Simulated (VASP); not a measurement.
# KHg2 (Imma) in VASP: single point with PBEsol

Aim: the single point of KHg2 with PBEsol.

Everything below comes from runs of VASP 6.6.1. Logs are shortened: lines on timing, memory, paths and dates and some standing lists are left out, and cuts for length are marked.

## 1. The cell of the first run

It takes space group Imma (No. 74, orthorhombic). The conventional cell has a = 5.098 Å, b = 8.072 Å, c = 8.760 Å, α = 90.00°, β = 90.00°, γ = 90.00°. Within 4.6 Å of K (site symmetry mm2) lie 12 Hg at 3.52 to 3.76 Å and 4 K at 4.15 to 4.27 Å. Hg (site symmetry m) has 4 Hg at 2.98 to 3.04 Å and 6 K at 3.52 to 3.76 Å within 3.9 Å.

## 2. Single point, PBEsol

The input, INCAR:

```
PREC     = Accurate       # precision mode
ENCUT    = 520            # plane-wave cutoff, eV
EDIFF    = 1E-6           # SCF threshold, eV
ISMEAR   = 0              # smearing method
SIGMA    = 0.1            # smearing width, eV
LREAL    = False          # projectors in reciprocal space
LASPH    = True           # aspherical terms in the spheres
NELM     = 80             # most SCF steps
ALGO     = Fast           # electronic algorithm
ISIF     = 2              # what is computed and relaxed
LWAVE    = False          # write WAVECAR
LCHARG   = False          # write CHGCAR
GGA      = PS             # functional
NBANDS   = 42             # bands
```

The input, KPOINTS:

```
regular mesh
0
Gamma
  8 8 8
```

The input, POSCAR:

```
KHg2
1.0
   -2.5490786958      4.0361205196      4.3799812911
    2.5490786958     -4.0361205196      4.3799812911
    2.5490786958      4.0361205196     -4.3799812911
K Hg
2 4
Direct
    0.3048176075      0.5548176075      0.7500000000
    0.6951823925      0.4451823925      0.2500000000
    0.0997800529      0.1617188539      0.9380611990
    0.7236576548      0.1617188539      0.5619388010
    0.2763423452      0.8382811461      0.4380611990
    0.9002199471      0.8382811461      0.0619388010
```

Potentials or basis: VASP PAW PBE potentials, release 64 (K_sv, Hg).

The run is started by

```
> cat potpaw_PBE.64/K_sv/POTCAR potpaw_PBE.64/Hg/POTCAR > POTCAR
> mpirun -np 1 vasp_std > vasp.out
```

OUTCAR:

```text
PREC = Accurate
   ENCUT = 520
   EDIFF = 1E-6
   ISMEAR = 0
   LREAL = False
   LASPH = True
   NELM = 80
   ISIF = 2
   GGA = PS

 ion  position               nearest neighbor table
   1  0.305  0.555  0.750-   5 3.52   6 3.52   6 3.52   5 3.52   6 3.54   5 3.54   4 3.70   4 3.70
                             3 3.70   3 3.70   3 3.76   4 3.76
   2  0.695  0.445  0.250-   4 3.52   3 3.52   3 3.52   4 3.52   3 3.54   4 3.54   5 3.70   5 3.70
                             6 3.70   6 3.70   6 3.76   5 3.76
   3  0.100  0.162  0.938-   5 2.98   5 2.98   6 3.00   4 3.04   2 3.52   2 3.52   2 3.54   1 3.70
                             1 3.70   1 3.76
   4  0.724  0.162  0.562-   6 2.98   6 2.98   5 3.00   3 3.04   2 3.52   2 3.52   2 3.54   1 3.70
                             1 3.70   1 3.76
   5  0.276  0.838  0.438-   3 2.98   3 2.98   4 3.00   6 3.04   1 3.52   1 3.52   1 3.54   2 3.70
                             2 3.70   2 3.76
   6  0.900  0.838  0.062-   4 2.98   4 2.98   3 3.00   5 3.04   1 3.52   1 3.52   1 3.54   2 3.70
                             2 3.70   2 3.76

  LATTYP: Found a body centered orthorhombic cell.
 ALAT       =     5.0981573916
 B/A-ratio  =     1.5833644235
 C/A-ratio  =     1.7182605222

  Lattice vectors:

 A1 = (  -2.5490786958,   4.0361205196,   4.3799812911)
 A2 = (   2.5490786958,  -4.0361205196,   4.3799812911)
 A3 = (   2.5490786958,   4.0361205196,  -4.3799812911)

Analysis of symmetry for initial positions (statically):
=====================================================================
 Subroutine PRICEL returns:
 Original cell was already a primitive cell.

 Routine SETGRP: Setting up the symmetry group for a
 body centered orthorhombic supercell.

 Subroutine GETGRP returns: Found  8 space group operations
 (whereof  4 operations were pure point group operations)
 out of a pool of  8 trial point group operations.

The static configuration has the point symmetry C_2h.
 The point group associated with its full space group is D_2h.

Analysis of symmetry for dynamics (positions and initial velocities):
=====================================================================
 Subroutine PRICEL returns:
 Original cell was already a primitive cell.

 Routine SETGRP: Setting up the symmetry group for a
 body centered orthorhombic supercell.

 Subroutine GETGRP returns: Found  8 space group operations
 (whereof  4 operations were pure point group operations)
 out of a pool of  8 trial point group operations.

The dynamic configuration has the point symmetry C_2h.
 The point group associated with its full space group is D_2h.

 Subroutine INISYM returns: Found  8 space group operations
 (whereof  4 operations are pure point group operations),
 and found     1 'primitive' translations

----------------------------------------------------------------------------------------

                                     Primitive cell

  volume of cell :     180.2518

  direct lattice vectors                    reciprocal lattice vectors
    -2.549078696  4.036120520  4.379981291     0.000000000  0.123881335  0.114155739
     2.549078696 -4.036120520  4.379981291     0.196149299  0.000000000  0.114155739
     2.549078696  4.036120520 -4.379981291     0.196149299  0.123881335  0.000000000

  length of vectors
     6.478603797  6.478603797  6.478603797     0.168458060  0.226949510  0.231993821

  position of ions in fractional coordinates (direct lattice)
     0.304817607  0.554817607  0.750000000
     0.695182393  0.445182393  0.250000000
     0.099780053  0.161718854  0.938061199
     0.723657655  0.161718854  0.561938801
     0.276342345  0.838281146  0.438061199
     0.900219947  0.838281146  0.061938801

  ion indices of the primitive-cell ions
   primitive index   ion index
                 1           1
                 2           2
                 3           3
                 4           4
                 5           5
                 6           6

----------------------------------------------------------------------------------------

 KPOINTS: regular mesh

Automatic generation of k-mesh.
 Grid dimensions read from file:
 generate k-points for:    8    8    8

 Generating k-lattice:

  Cartesian coordinates                     Fractional coordinates (reciprocal lattice)
     0.000000000  0.015485167  0.014269467     0.125000000 -0.000000000  0.000000000
     0.024518662  0.000000000  0.014269467     0.000000000  0.125000000 -0.000000000
     0.024518662  0.015485167  0.000000000     0.000000000 -0.000000000  0.125000000

  Length of vectors
     0.021057257  0.028368689  0.028999228

  Shift w.r.t. Gamma in fractional coordinates (k-lattice)
     0.000000000  0.000000000  0.000000000

 Subroutine IBZKPT returns following result:
 ===========================================

 Found     95 irreducible k-points:

 Following reciprocal coordinates:
            Coordinates               Weight
  0.000000  0.000000  0.000000      1.000000
  0.125000  0.000000 -0.000000      4.000000
  0.250000  0.000000 -0.000000      4.000000
  0.375000  0.000000  0.000000      4.000000
  0.500000  0.000000 -0.000000      2.000000
  0.000000  0.125000 -0.000000      4.000000
[... 16 lines left out ...]
  0.125000  0.375000 -0.000000      8.000000
  0.250000  0.375000 -0.000000      8.000000
 [... further k-points ...]
   k-points           NKPTS =     95   k-points in BZ     NKDIM =     95   number of bands    NBANDS=     42
   number of dos      NEDOS =    301   number of ions     NIONS =      6
   total plane-waves  NPLWV = 110592
   dimension x,y,z NGX =    48 NGY =   48 NGZ =   48
   dimension x,y,z NGXF=    96 NGYF=   96 NGZF=   96
   ions per type =               2   4
   NGX,Y,Z   is equivalent  to a cutoff of  12.32, 12.32, 12.32 a.u.
   NGXF,Y,Z  is equivalent  to a cutoff of  24.63, 24.63, 24.63 a.u.
 SYSTEM =  unknown system
   PREC   = accura    normal or accurate (medium, high low for compatibility)
   ISTART =      0    job   : 0-new  1-cont  2-samecut
   ICHARG =      2    charge: 1-file 2-atom 10-const
   ISPIN  =      1    spin polarized calculation?
   LNONCOLLINEAR =      F non collinear calculations
   LSORBIT =      F    spin-orbit coupling
   LASPH  =      T    aspherical Exc in radial PAW
   ENCUT  =  520.0 eV  38.22 Ry    6.18 a.u.  12.05 12.05 12.05*2*pi/ulx,y,z
   NELM   =     80;   NELMIN=  2; NELMDL= -5     # of ELM steps
   EDIFF  = 0.1E-05   stopping-criterion for ELM
   LREAL  =      F    real-space projection
   EDIFFG = 0.1E-04   stopping-criterion for IOM
   NSW    =      0    number of steps for IOM
   IBRION =     -1    ionic relax: 0-MD 1-quasi-New 2-CG
   NFREE  =      0    steps in history (QN), initial steepest desc. (CG)
   ISIF   =      2    stress and relaxation
   ISYM   =      2    0-nonsym 1-usesym 2-fastsym
   POTIM  = 0.5000    time-step for ionic-motion
   TEBEG  =    0.0;   TEEND  =   0.0 temperature during run
   PSTRESS=    0.0 pullay stress
   NELECT =      66.0000    total number of electrons
   NUPDOWN=      -1.0000    fix difference up-down
   EMIN   =  10.00;   EMAX   =-10.00  energy-range for DOS
   EFERMI =   0.00;   METHOD = LEGACY
   ISMEAR =     0;   SIGMA  =   0.10  broadening in eV -4-tet -1-fermi 0-gaus
   EFERMI_NEDOS =   21; number of points for ismear=-14 and -15
   IALGO  =     68    algorithm
   IMIX   =      4    mixing-type and parameters
     AMIX     =   0.40;   BMIX     =  1.00
     AMIX_MAG =   1.60;   BMIX_MAG =  1.00
  volume/ion in A,a.u.               =      30.04       202.73
  Fermi-wavevector in a.u.,A,eV,Ry     =   1.171196  2.213240 18.663115  1.371700
  Thomas-Fermi vector in A             =   2.307643
   LORBIT       =      0    0 simple, 1 ext, 2 COOP (PROOUT), +10 PAW based schemes
   GGA     = PS    functional components
   LHFCALC =     F    Hartree Fock is set to
   AEXX    =    0.0000 exact exchange contribution
   IVDW    =     0    specifies the selected vdW correction
   LEPSILON=     F    determine dielectric tensor
   LRPA    =     F    only Hartree local field effects (RPA)
 non-spin polarized calculation
 RMM-DIIS sequential band-by-band and
 Gauss-broadening in eV      SIGMA  =   0.10
  energy-cutoff  :      520.00
  volume of cell :      180.25
 maximum number of plane-waves:      4887
   NGX = 25   NGY = 25   NGZ = 25

 number of electron      66.0000010 magnetization

 Free energy of the ion-electron system (eV)
  ---------------------------------------------------
  ext. energy  EPLUGINS =         0.00000000
  ---------------------------------------------------
  free energy    TOTEN  =        -6.12771070 eV

  energy without entropy =       -6.10808097  energy(sigma->0) =       -6.11789584

 E-fermi :   1.6862     XC(G=0):  -9.2208

 val. band max:        1.6678709719   @ k =   0.2500   0.2500   0.1250
 cond. band min:       1.6918869031   @ k =   0.5000  -0.2500   0.1250
 fundamental gap:      0.0240159312
 Fermi energy:         1.6861953672

 k-point     1 :       0.0000    0.0000    0.0000
  band No.  band energies     occupation
      1     -29.1350      2.00000
      2     -29.1218      2.00000
      3     -12.7990      2.00000
      4     -12.7579      2.00000
      5     -12.7185      2.00000
      6     -12.7032      2.00000
[... 34 lines left out ...]
     41       6.0390      0.00000
     42       6.2278      0.00000

 k-point     2 :       0.1250    0.0000   -0.0000
  band No.  band energies     occupation
      1     -29.1345      2.00000
      2     -29.1222      2.00000
      3     -12.7956      2.00000
      4     -12.7595      2.00000
      5     -12.7199      2.00000
      6     -12.7014      2.00000
[... 34 lines left out ...]
     41       6.0414      0.00000
     42       6.1711      0.00000

 k-point     3 :       0.2500    0.0000   -0.0000
  band No.  band energies     occupation
      1     -29.1334      2.00000
      2     -29.1233      2.00000
      3     -12.7862      2.00000
      4     -12.7631      2.00000
      5     -12.7223      2.00000
      6     -12.7048      2.00000
[... 897 lines left out ...]
      4     -12.7741      2.00000
      5     -12.7513      2.00000
      6     -12.7054      2.00000
[... 34 lines left out ...]
     41       6.7365      0.00000
     42       7.7006      0.00000

 k-point    24 :       0.2500    0.3750   -0.0000
  band No.  band energies     occupation
      1     -29.1303      2.00000
      2     -29.1254      2.00000
      3     -12.7939      2.00000
      4     -12.7676      2.00000
      5     -12.7554      2.00000
      6     -12.7042      2.00000
[... 34 lines left out ...]
     41       6.9530      0.00000
     42       7.2938      0.00000

 [... further k-points ...]

------------------------ aborting loop because EDIFF is reached ----------------------------------------

  FORCE on cell =-STRESS in cart. coord.  units (eV):
  Direction    XX          YY          ZZ          XY          YZ          ZX
  --------------------------------------------------------------------------------------
  -------------------------------------------------------------------------------------
  Total        0.1743247      0.0725242      0.1675336      0.0000000      0.0000000      0.0000000
  in kB        1.5494939      0.6446352      1.4891307      0.0000000      0.0000000      0.0000000
  external PRESSURE =       1.2277533 kB  Pullay stress =       0.0000000 kB

 VOLUME and BASIS-vectors are now :
 -----------------------------------------------------------------------------
  energy-cutoff  :      520.00
  volume of cell :      180.25
      direct lattice vectors                 reciprocal lattice vectors
    -2.549078696  4.036120520  4.379981291     0.000000000  0.123881335  0.114155739
     2.549078696 -4.036120520  4.379981291     0.196149299  0.000000000  0.114155739
     2.549078696  4.036120520 -4.379981291     0.196149299  0.123881335  0.000000000

 POSITION                                       TOTAL-FORCE (eV/Angst)
 -----------------------------------------------------------------------------------
      2.54908      2.01806      0.48020        -0.000000     -0.000000      0.001414
      0.00000      2.01806      3.89978        -0.000000      0.000000     -0.001414
      2.54908      3.53614     -2.96333         0.000000      0.009391     -0.003355
      0.00000      4.53611      1.41665         0.000000     -0.009391     -0.003355
      2.54908     -0.49998      2.96333        -0.000000      0.009391      0.003355
     -0.00000      0.49998      7.34331        -0.000000     -0.009391      0.003355
 -----------------------------------------------------------------------------------
    total drift:                                0.000000      0.000000     -0.000000

  FREE ENERGIE OF THE ION-ELECTRON SYSTEM (eV)
  ---------------------------------------------------
  free  energy   TOTEN  =        -6.1277107046 eV

  energy  without entropy=       -6.1080809704  energy(sigma->0) =       -6.11789584
```

Run time: 17 min. Hardware: 1 thread of Intel Xeon 8481C, shared host; peak memory 0.71 GiB.

What came out:

```
Free energy            : -6.1277 eV
Pressure               : 0.1 GPa
Largest force          : 0.010 eV/Å
Band gap on the k mesh : zero (bands 33 and 34 overlap by 1.15 eV)
```

Forces in eV/Å, atoms in the order of the input:
```
K    0.000  0.000  0.001
K    0.000  0.000 -0.001
Hg   0.000  0.009 -0.003
Hg   0.000 -0.009 -0.003
Hg   0.000  0.009  0.003
Hg   0.000 -0.009  0.003
```

Caveat: the PAW data sets were made with another functional, which shifts forces and pressure a little; spin-orbit coupling is left out, which moves the levels of the heavy elements.

The gap in the log of VASP goes by the Fermi energy; the results here count the filled bands.